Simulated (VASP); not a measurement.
# MgH2Se2O8 (P2_1/c) in VASP: electric field gradients with PBE

Aim: the electric field gradients of MgH2Se2O8 with PBE.

All numbers are computed with VASP 6.6.1; they aren't measurements. Logs are shortened: lines on timing, memory, paths and dates and some standing lists are left out, and cuts for length are marked.

## Step 1: Starting point

It takes space group P2_1/c (No. 14, monoclinic). The conventional cell has a = 5.212 Å, b = 8.691 Å, c = 8.573 Å, α = 90.00°, β = 118.47°, γ = 90.00°. Mg (site symmetry -1) has 6 O at 2.09 to 2.15 Å as nearest neighbours. H (site symmetry 1) has 1 O at 1.02 Å as nearest neighbours. Se (site symmetry 1) has 4 O at 1.64 to 1.75 Å as nearest neighbours. O (site symmetry 1) has 1 H at 1.02 Å as nearest neighbours. O (site symmetry 1) has 1 Se at 1.65 Å as nearest neighbours. Around O (site symmetry 1) lie 1 Se at 1.64 Å. Around O (site symmetry 1) lie 1 H at 1.64 Å and 1 Se at 1.67 Å.

The cell comes from a database or a generator and needn't be the stable form of this composition.

## Step 2: Electric field gradients, PBE

Contents of INCAR:

```
SYSTEM = MgH2Se2O8
PREC = Accurate
ENCUT = 520
EDIFF = 1E-8
ISMEAR = -1
SIGMA = 0.02
LREAL = Auto
LASPH = .TRUE.
NELM = 100
ALGO = Fast
ISIF = 2
LWAVE = .FALSE.
LCHARG = .FALSE.
GGA = PE
LEFG = .TRUE.
NBANDS = 83
```

Contents of KPOINTS:

```
regular mesh
0
G
  5 3 3
  0 0 0
```

Contents of POSCAR:

```
MgH2Se2O8
1.0
    5.2122030000      0.0000000000      0.0000000000
    0.0000000000      8.6906190000      0.0000000000
   -4.0866610000      0.0000000000      7.5359960000
Mg H Se O
2 4 4 16
Direct
    0.0000000000      0.0000000000      0.0000000000
    0.0000000000      0.5000000000      0.5000000000
    0.5582240000      0.9868180000      0.3473920000
    0.4417760000      0.4868180000      0.1526080000
    0.4417760000      0.0131820000      0.6526080000
    0.5582240000      0.5131820000      0.8473920000
    0.3356100000      0.8182430000      0.7849710000
    0.6643900000      0.3182430000      0.7150290000
    0.3356100000      0.6817570000      0.2849710000
    0.6643900000      0.1817570000      0.2150290000
    0.6870710000      0.0814040000      0.3980930000
    0.3129290000      0.5814040000      0.1019070000
    0.3419170000      0.3511090000      0.5418540000
    0.6580830000      0.8511090000      0.9581460000
    0.6580830000      0.6488910000      0.4581460000
    0.3419170000      0.1488910000      0.0418540000
    0.9417290000      0.3682390000      0.6848990000
    0.0582710000      0.8682390000      0.8151010000
    0.0582710000      0.6317610000      0.3151010000
    0.9417290000      0.1317610000      0.1848990000
    0.6947780000      0.1351980000      0.7797080000
    0.3052220000      0.6351980000      0.7202920000
    0.3052220000      0.8648020000      0.2202920000
    0.6947780000      0.3648020000      0.2797080000
    0.6870710000      0.4185960000      0.8980930000
    0.3129290000      0.9185960000      0.6019070000
```

Potentials or basis: VASP PAW PBE potentials, release 64 (Mg, H, Se, O).

Command:

```console
cat potpaw_PBE.64/Mg/POTCAR potpaw_PBE.64/H/POTCAR potpaw_PBE.64/Se/POTCAR potpaw_PBE.64/O/POTCAR > POTCAR
mpirun -np 1 vasp_std > vasp.out
```

OUTCAR:

```text
SYSTEM = MgH2Se2O8
   PREC = Accurate
   ENCUT = 520
   EDIFF = 1E-8
   ISMEAR = -1
   LREAL = Auto
   LASPH = .TRUE.
   NELM = 100
   ISIF = 2
   GGA = PE

 ion  position               nearest neighbor table
   1  0.000  0.000  0.000-  14 2.09  16 2.09  18 2.09  20 2.09  21 2.15  23 2.15
   2  0.000  0.500  0.500-  13 2.09  15 2.09  17 2.09  19 2.09  22 2.15  24 2.15
   3  0.558  0.987  0.347-  11 1.02
   4  0.442  0.487  0.153-  12 1.02
   5  0.442  0.013  0.653-  26 1.02
   6  0.558  0.513  0.847-  25 1.02
   7  0.336  0.818  0.785-  18 1.64  14 1.65  22 1.67  26 1.75
   8  0.664  0.318  0.715-  17 1.64  13 1.65  21 1.67  25 1.75
   9  0.336  0.682  0.285-  19 1.64  15 1.65  23 1.67  12 1.75
  10  0.664  0.182  0.215-  20 1.64  16 1.65  24 1.67  11 1.75
  11  0.687  0.081  0.398-   3 1.02  10 1.75
  12  0.313  0.581  0.102-   4 1.02   9 1.75
  13  0.342  0.351  0.542-   8 1.65   2 2.09
  14  0.658  0.851  0.958-   7 1.65   1 2.09
  15  0.658  0.649  0.458-   9 1.65   2 2.09
  16  0.342  0.149  0.042-  10 1.65   1 2.09
[... 8 lines left out ...]
  25  0.687  0.419  0.898-   6 1.02   8 1.75
  26  0.313  0.919  0.602-   5 1.02   7 1.75

  LATTYP: Found a simple monoclinic cell.
 ALAT       =     5.2122030000
 B/A-ratio  =     1.6673600395
 C/A-ratio  =     1.4618742447
 COS(beta)  =    -0.1477169626

  Lattice vectors:

 A1 = (   5.2122030000,   0.0000000000,   0.0000000000)
 A2 = (   0.0000000000,  -8.6906190000,   0.0000000000)
 A3 = (  -1.1255420000,   0.0000000000,  -7.5359960000)

Analysis of symmetry for initial positions (statically):
=====================================================================
 Subroutine PRICEL returns:
 Original cell was already a primitive cell.

 Routine SETGRP: Setting up the symmetry group for a
 simple monoclinic supercell.

 Subroutine GETGRP returns: Found  4 space group operations
 (whereof  2 operations were pure point group operations)
 out of a pool of  4 trial point group operations.

The static configuration has the point symmetry S_2 .
 The point group associated with its full space group is C_2h.

Analysis of symmetry for dynamics (positions and initial velocities):
=====================================================================
 Subroutine PRICEL returns:
 Original cell was already a primitive cell.

 Routine SETGRP: Setting up the symmetry group for a
 simple monoclinic supercell.

 Subroutine GETGRP returns: Found  4 space group operations
 (whereof  2 operations were pure point group operations)
 out of a pool of  4 trial point group operations.

The dynamic configuration has the point symmetry S_2 .
 The point group associated with its full space group is C_2h.

 Subroutine INISYM returns: Found  4 space group operations
 (whereof  2 operations are pure point group operations),
 and found     1 'primitive' translations

----------------------------------------------------------------------------------------

                                     Primitive cell

  volume of cell :     341.3600

  direct lattice vectors                    reciprocal lattice vectors
     5.212203000  0.000000000  0.000000000     0.191857455  0.000000000  0.104041507
     0.000000000  8.690619000  0.000000000     0.000000000  0.115066602  0.000000000
    -4.086661000  0.000000000  7.535996000     0.000000000  0.000000000  0.132696461

  length of vectors
     5.212203000  8.690619000  8.572749491     0.218251960  0.115066602  0.132696461

  position of ions in fractional coordinates (direct lattice)
     0.000000000  0.000000000  0.000000000
     1.000000000  0.500000000  0.500000000
     0.558224000  0.986818000  0.347392000
     0.441776000  0.486818000  0.152608000
     0.441776000  0.013182000  0.652608000
     0.558224000  0.513182000  0.847392000
[... 18 lines left out ...]
     0.687071000  0.418596000  0.898093000
     0.312929000  0.918596000  0.601907000

  ion indices of the primitive-cell ions
   primitive index   ion index
                 1           1
                 2           2
                 3           3
                 4           4
                 5           5
                 6           6
[... 18 lines left out ...]
                25          25
                26          26

[... 51 lines left out ...]
   NGXF,Y,Z  is equivalent  to a cutoff of  25.52, 26.78, 24.82 a.u.
 SYSTEM =  MgH2Se2O8
   PREC   = accura    normal or accurate (medium, high low for compatibility)
   ISTART =      0    job   : 0-new  1-cont  2-samecut
   ICHARG =      2    charge: 1-file 2-atom 10-const
   ISPIN  =      1    spin polarized calculation?
   LNONCOLLINEAR =      F non collinear calculations
   LSORBIT =      F    spin-orbit coupling
   LASPH  =      T    aspherical Exc in radial PAW
   ENCUT  =  520.0 eV  38.22 Ry    6.18 a.u.   9.69 16.16 15.94*2*pi/ulx,y,z
   NELM   =    100;   NELMIN=  2; NELMDL= -5     # of ELM steps
   EDIFF  = 0.1E-07   stopping-criterion for ELM
   LREAL  =      T    real-space projection
   EDIFFG = 0.1E-06   stopping-criterion for IOM
   NSW    =      0    number of steps for IOM
   IBRION =     -1    ionic relax: 0-MD 1-quasi-New 2-CG
   NFREE  =      0    steps in history (QN), initial steepest desc. (CG)
   ISIF   =      2    stress and relaxation
   ISYM   =      2    0-nonsym 1-usesym 2-fastsym
   POTIM  = 0.5000    time-step for ionic-motion
   TEBEG  =    0.0;   TEEND  =   0.0 temperature during run
   PSTRESS=    0.0 pullay stress
   NELECT =     128.0000    total number of electrons
   NUPDOWN=      -1.0000    fix difference up-down
   EMIN   =  10.00;   EMAX   =-10.00  energy-range for DOS
   EFERMI =   0.00;   METHOD = LEGACY
   ISMEAR =    -1;   SIGMA  =   0.02  broadening in eV -4-tet -1-fermi 0-gaus
   EFERMI_NEDOS =   21; number of points for ismear=-14 and -15
   IALGO  =     68    algorithm
   IMIX   =      4    mixing-type and parameters
     AMIX     =   0.40;   BMIX     =  1.00
     AMIX_MAG =   1.60;   BMIX_MAG =  1.00
  volume/ion in A,a.u.               =      13.13        88.60
  Fermi-wavevector in a.u.,A,eV,Ry     =   1.180522  2.230862 18.961503  1.393631
  Thomas-Fermi vector in A             =   2.316812
   LORBIT       =      0    0 simple, 1 ext, 2 COOP (PROOUT), +10 PAW based schemes
   GGA     = PE    functional components
   LHFCALC =     F    Hartree Fock is set to
   AEXX    =    0.0000 exact exchange contribution
   IVDW    =     0    specifies the selected vdW correction
   LEPSILON=     F    determine dielectric tensor
   LRPA    =     F    only Hartree local field effects (RPA)
 non-spin polarized calculation
 RMM-DIIS sequential band-by-band and
  energy-cutoff  :      520.00
  volume of cell :      341.36
 maximum number of plane-waves:      9205
   NGX = 19   NGY = 33   NGZ = 31

 number of electron     127.9999997 magnetization

 Free energy of the ion-electron system (eV)
  ---------------------------------------------------
  ext. energy  EPLUGINS =         0.00000000
  ---------------------------------------------------
  free energy    TOTEN  =      -137.18273052 eV

  energy without entropy =     -137.18273052  energy(sigma->0) =     -137.18273052

 E-fermi :  -0.3658     XC(G=0):  -8.6280

 val. band max:       -0.8379219059   @ k =   0.0000   0.0000   0.0000
 cond. band min:       2.4466015336   @ k =   0.0000   0.0000   0.0000
 fundamental gap:      3.2845234395
 Fermi energy:        -0.3658492840

 k-point     1 :       0.0000    0.0000    0.0000
  band No.  band energies     occupation
      1     -21.8929      2.00000
      2     -21.7575      2.00000
      3     -21.6555      2.00000
      4     -21.6125      2.00000
      5     -19.3497      2.00000
      6     -19.2676      2.00000
[... 1253 lines left out ...]
     75       6.7706      0.00000
     76       6.8872      0.00000
 [bands above 76 left out]

------------------------ aborting loop because EDIFF is reached ----------------------------------------

  FORCE on cell =-STRESS in cart. coord.  units (eV):
  Direction    XX          YY          ZZ          XY          YZ          ZX
  --------------------------------------------------------------------------------------
  -------------------------------------------------------------------------------------
  Total       -0.0954242     -0.2344895      0.0718865      0.0000000      0.0000000     -0.0675252
  in kB       -0.4478748     -1.1005794      0.3374002      0.0000000      0.0000000     -0.3169303
  external PRESSURE =      -0.4036846 kB  Pullay stress =       0.0000000 kB

 VOLUME and BASIS-vectors are now :
 -----------------------------------------------------------------------------
  energy-cutoff  :      520.00
  volume of cell :      341.36
      direct lattice vectors                 reciprocal lattice vectors
     5.212203000  0.000000000  0.000000000     0.191857455  0.000000000  0.104041507
     0.000000000  8.690619000  0.000000000     0.000000000  0.115066602  0.000000000
    -4.086661000  0.000000000  7.535996000     0.000000000  0.000000000  0.132696461

 POSITION                                       TOTAL-FORCE (eV/Angst)
 -----------------------------------------------------------------------------------
      0.00000      0.00000      0.00000         0.000000      0.000000     -0.000000
     -2.04333      4.34531      3.76800         0.000000      0.000000     -0.000000
      1.48990      8.57606      2.61794         0.018316      0.016916     -0.000820
      1.67897      4.23075      1.15005        -0.018316      0.016916      0.000820
     -0.36436      0.11456      4.91805        -0.018316     -0.016916      0.000820
     -0.55343      4.45987      6.38594         0.018316     -0.016916     -0.000820
[... 18 lines left out ...]
     -0.08905      3.63786      6.76803        -0.003137      0.020058     -0.003698
     -0.82874      7.98317      4.53597         0.003137      0.020058      0.003698
 -----------------------------------------------------------------------------------
    total drift:                                0.000000      0.000000     -0.000000

  FREE ENERGIE OF THE ION-ELECTRON SYSTEM (eV)
  ---------------------------------------------------
  free  energy   TOTEN  =      -137.1827305241 eV

  energy  without entropy=     -137.1827305241  energy(sigma->0) =     -137.18273052

 Electric field gradients (V/A^2)
---------------------------------------------------------------------
 ion       V_xx      V_yy      V_zz      V_xy      V_xz      V_yz
---------------------------------------------------------------------
   1      -2.463     0.308     2.155    -1.012     0.944    -4.235
   2      -2.463     0.308     2.155     1.012     0.944     4.235
   3      -6.610    12.434    -5.825    15.431     5.387    10.030
   4      -6.610    12.434    -5.825   -15.431     5.387   -10.030
   5      -6.610    12.434    -5.825    15.431     5.387    10.030
   6      -6.610    12.434    -5.825   -15.431     5.387   -10.030
[... 18 lines left out ...]
  25     -83.115    25.125    57.990  -115.075   -57.513    55.032
  26     -83.115    25.125    57.990   115.075   -57.513   -55.032
---------------------------------------------------------------------

 Electric field gradients after diagonalization (V/A^2)
 (convention: |V_zz| > |V_xx| > |V_yy|)
----------------------------------------------------------------------
 ion       V_xx      V_yy      V_zz     asymmetry (V_yy - V_xx)/ V_zz
----------------------------------------------------------------------
   1      -3.180    -2.614     5.794       0.098
   2      -3.180    -2.614     5.794       0.098
   3     -15.226    -9.993    25.219       0.207
   4     -15.226    -9.993    25.219       0.207
   5     -15.226    -9.993    25.219       0.207
   6     -15.226    -9.993    25.219       0.207
[... 18 lines left out ...]
  25    -158.047    -0.320   158.368       0.996
  26    -158.047    -0.320   158.368       0.996
----------------------------------------------------------------------

           NMR quadrupolar parameters

 Cq : quadrupolar parameter    Cq=e*Q*V_zz/h
 eta: asymmetry parameters     (V_yy - V_xx)/ V_zz
 Q  : nuclear electric quadrupole moment in mb (millibarn)
----------------------------------------------------------------------
 ion       Cq(MHz)       eta       Q (mb)
----------------------------------------------------------------------
   1       0.014       0.098       1.000
   2       0.014       0.098       1.000
   3       0.061       0.207       1.000
   4       0.061       0.207       1.000
   5       0.061       0.207       1.000
   6       0.061       0.207       1.000
[... 18 lines left out ...]
  25       0.383       0.996       1.000
  26       0.383       0.996       1.000
----------------------------------------------------------------------
```

Wall time 5.6 min (1 thread of Intel Xeon 6975P-C (Granite Rapids), shared host); peak memory 0.61 GiB.

What came out:

- Free energy: -137.1827 eV
- Pressure: 0.0 GPa
- Largest force: 0.045 eV/Å
- Band gap on the k mesh: 3.28 eV, direct

Forces on the atoms (eV/Å):
```
Mg   0.000  0.000  0.000
Mg   0.000  0.000  0.000
H    0.018  0.017 -0.001
H   -0.018  0.017  0.001
H   -0.018 -0.017  0.001
H    0.018 -0.017 -0.001
Se  -0.005  0.012  0.004
Se   0.005  0.012 -0.004
Se  -0.005 -0.012  0.004
Se   0.005 -0.012 -0.004
O   -0.003 -0.020 -0.004
O    0.003 -0.020  0.004
O   -0.027  0.016 -0.003
O    0.027  0.016  0.003
O    0.027 -0.016  0.003
O   -0.027 -0.016 -0.003
O    0.030  0.021 -0.026
O   -0.030  0.021  0.026
O   -0.030 -0.021  0.026
O    0.030 -0.021 -0.026
O    0.014 -0.026  0.029
O   -0.014 -0.026 -0.029
O   -0.014  0.026 -0.029
O    0.014  0.026  0.029
O   -0.003  0.020 -0.004
O    0.003  0.020  0.004
```

Electric field gradients, principal values (V/Å²):
```
 atom      Vxx       Vyy      Vzz
 1 Mg   -2.614    -3.180    5.794
 2 Mg   -2.614    -3.180    5.794
  3 H   -9.993   -15.226   25.219
  4 H   -9.993   -15.226   25.219
  5 H   -9.993   -15.226   25.219
  6 H   -9.993   -15.226   25.219
 7 Se  -19.440   -47.285   66.725
 8 Se  -19.440   -47.285   66.725
 9 Se  -19.440   -47.285   66.725
10 Se  -19.440   -47.285   66.725
 11 O   -0.320  -158.047  158.368
 12 O   -0.320  -158.047  158.368
 13 O  -78.657  -107.202  185.859
 14 O  -78.657  -107.202  185.859
 15 O  -78.657  -107.202  185.859
 16 O  -78.657  -107.202  185.859
 17 O  -89.316   -97.841  187.156
 18 O  -89.316   -97.841  187.156
 19 O  -89.316   -97.841  187.156
 20 O  -89.316   -97.841  187.156
 21 O  -67.781  -115.575  183.356
 22 O  -67.781  -115.575  183.356
 23 O  -67.781  -115.575  183.356
 24 O  -67.781  -115.575  183.356
 25 O   -0.320  -158.047  158.368
 26 O   -0.320  -158.047  158.368
```

Caveat: an odd mesh through Γ misses points on the zone boundary, where band edges often lie. Expect the measured gap to be larger: semilocal functionals such as PBE lack the derivative discontinuity.
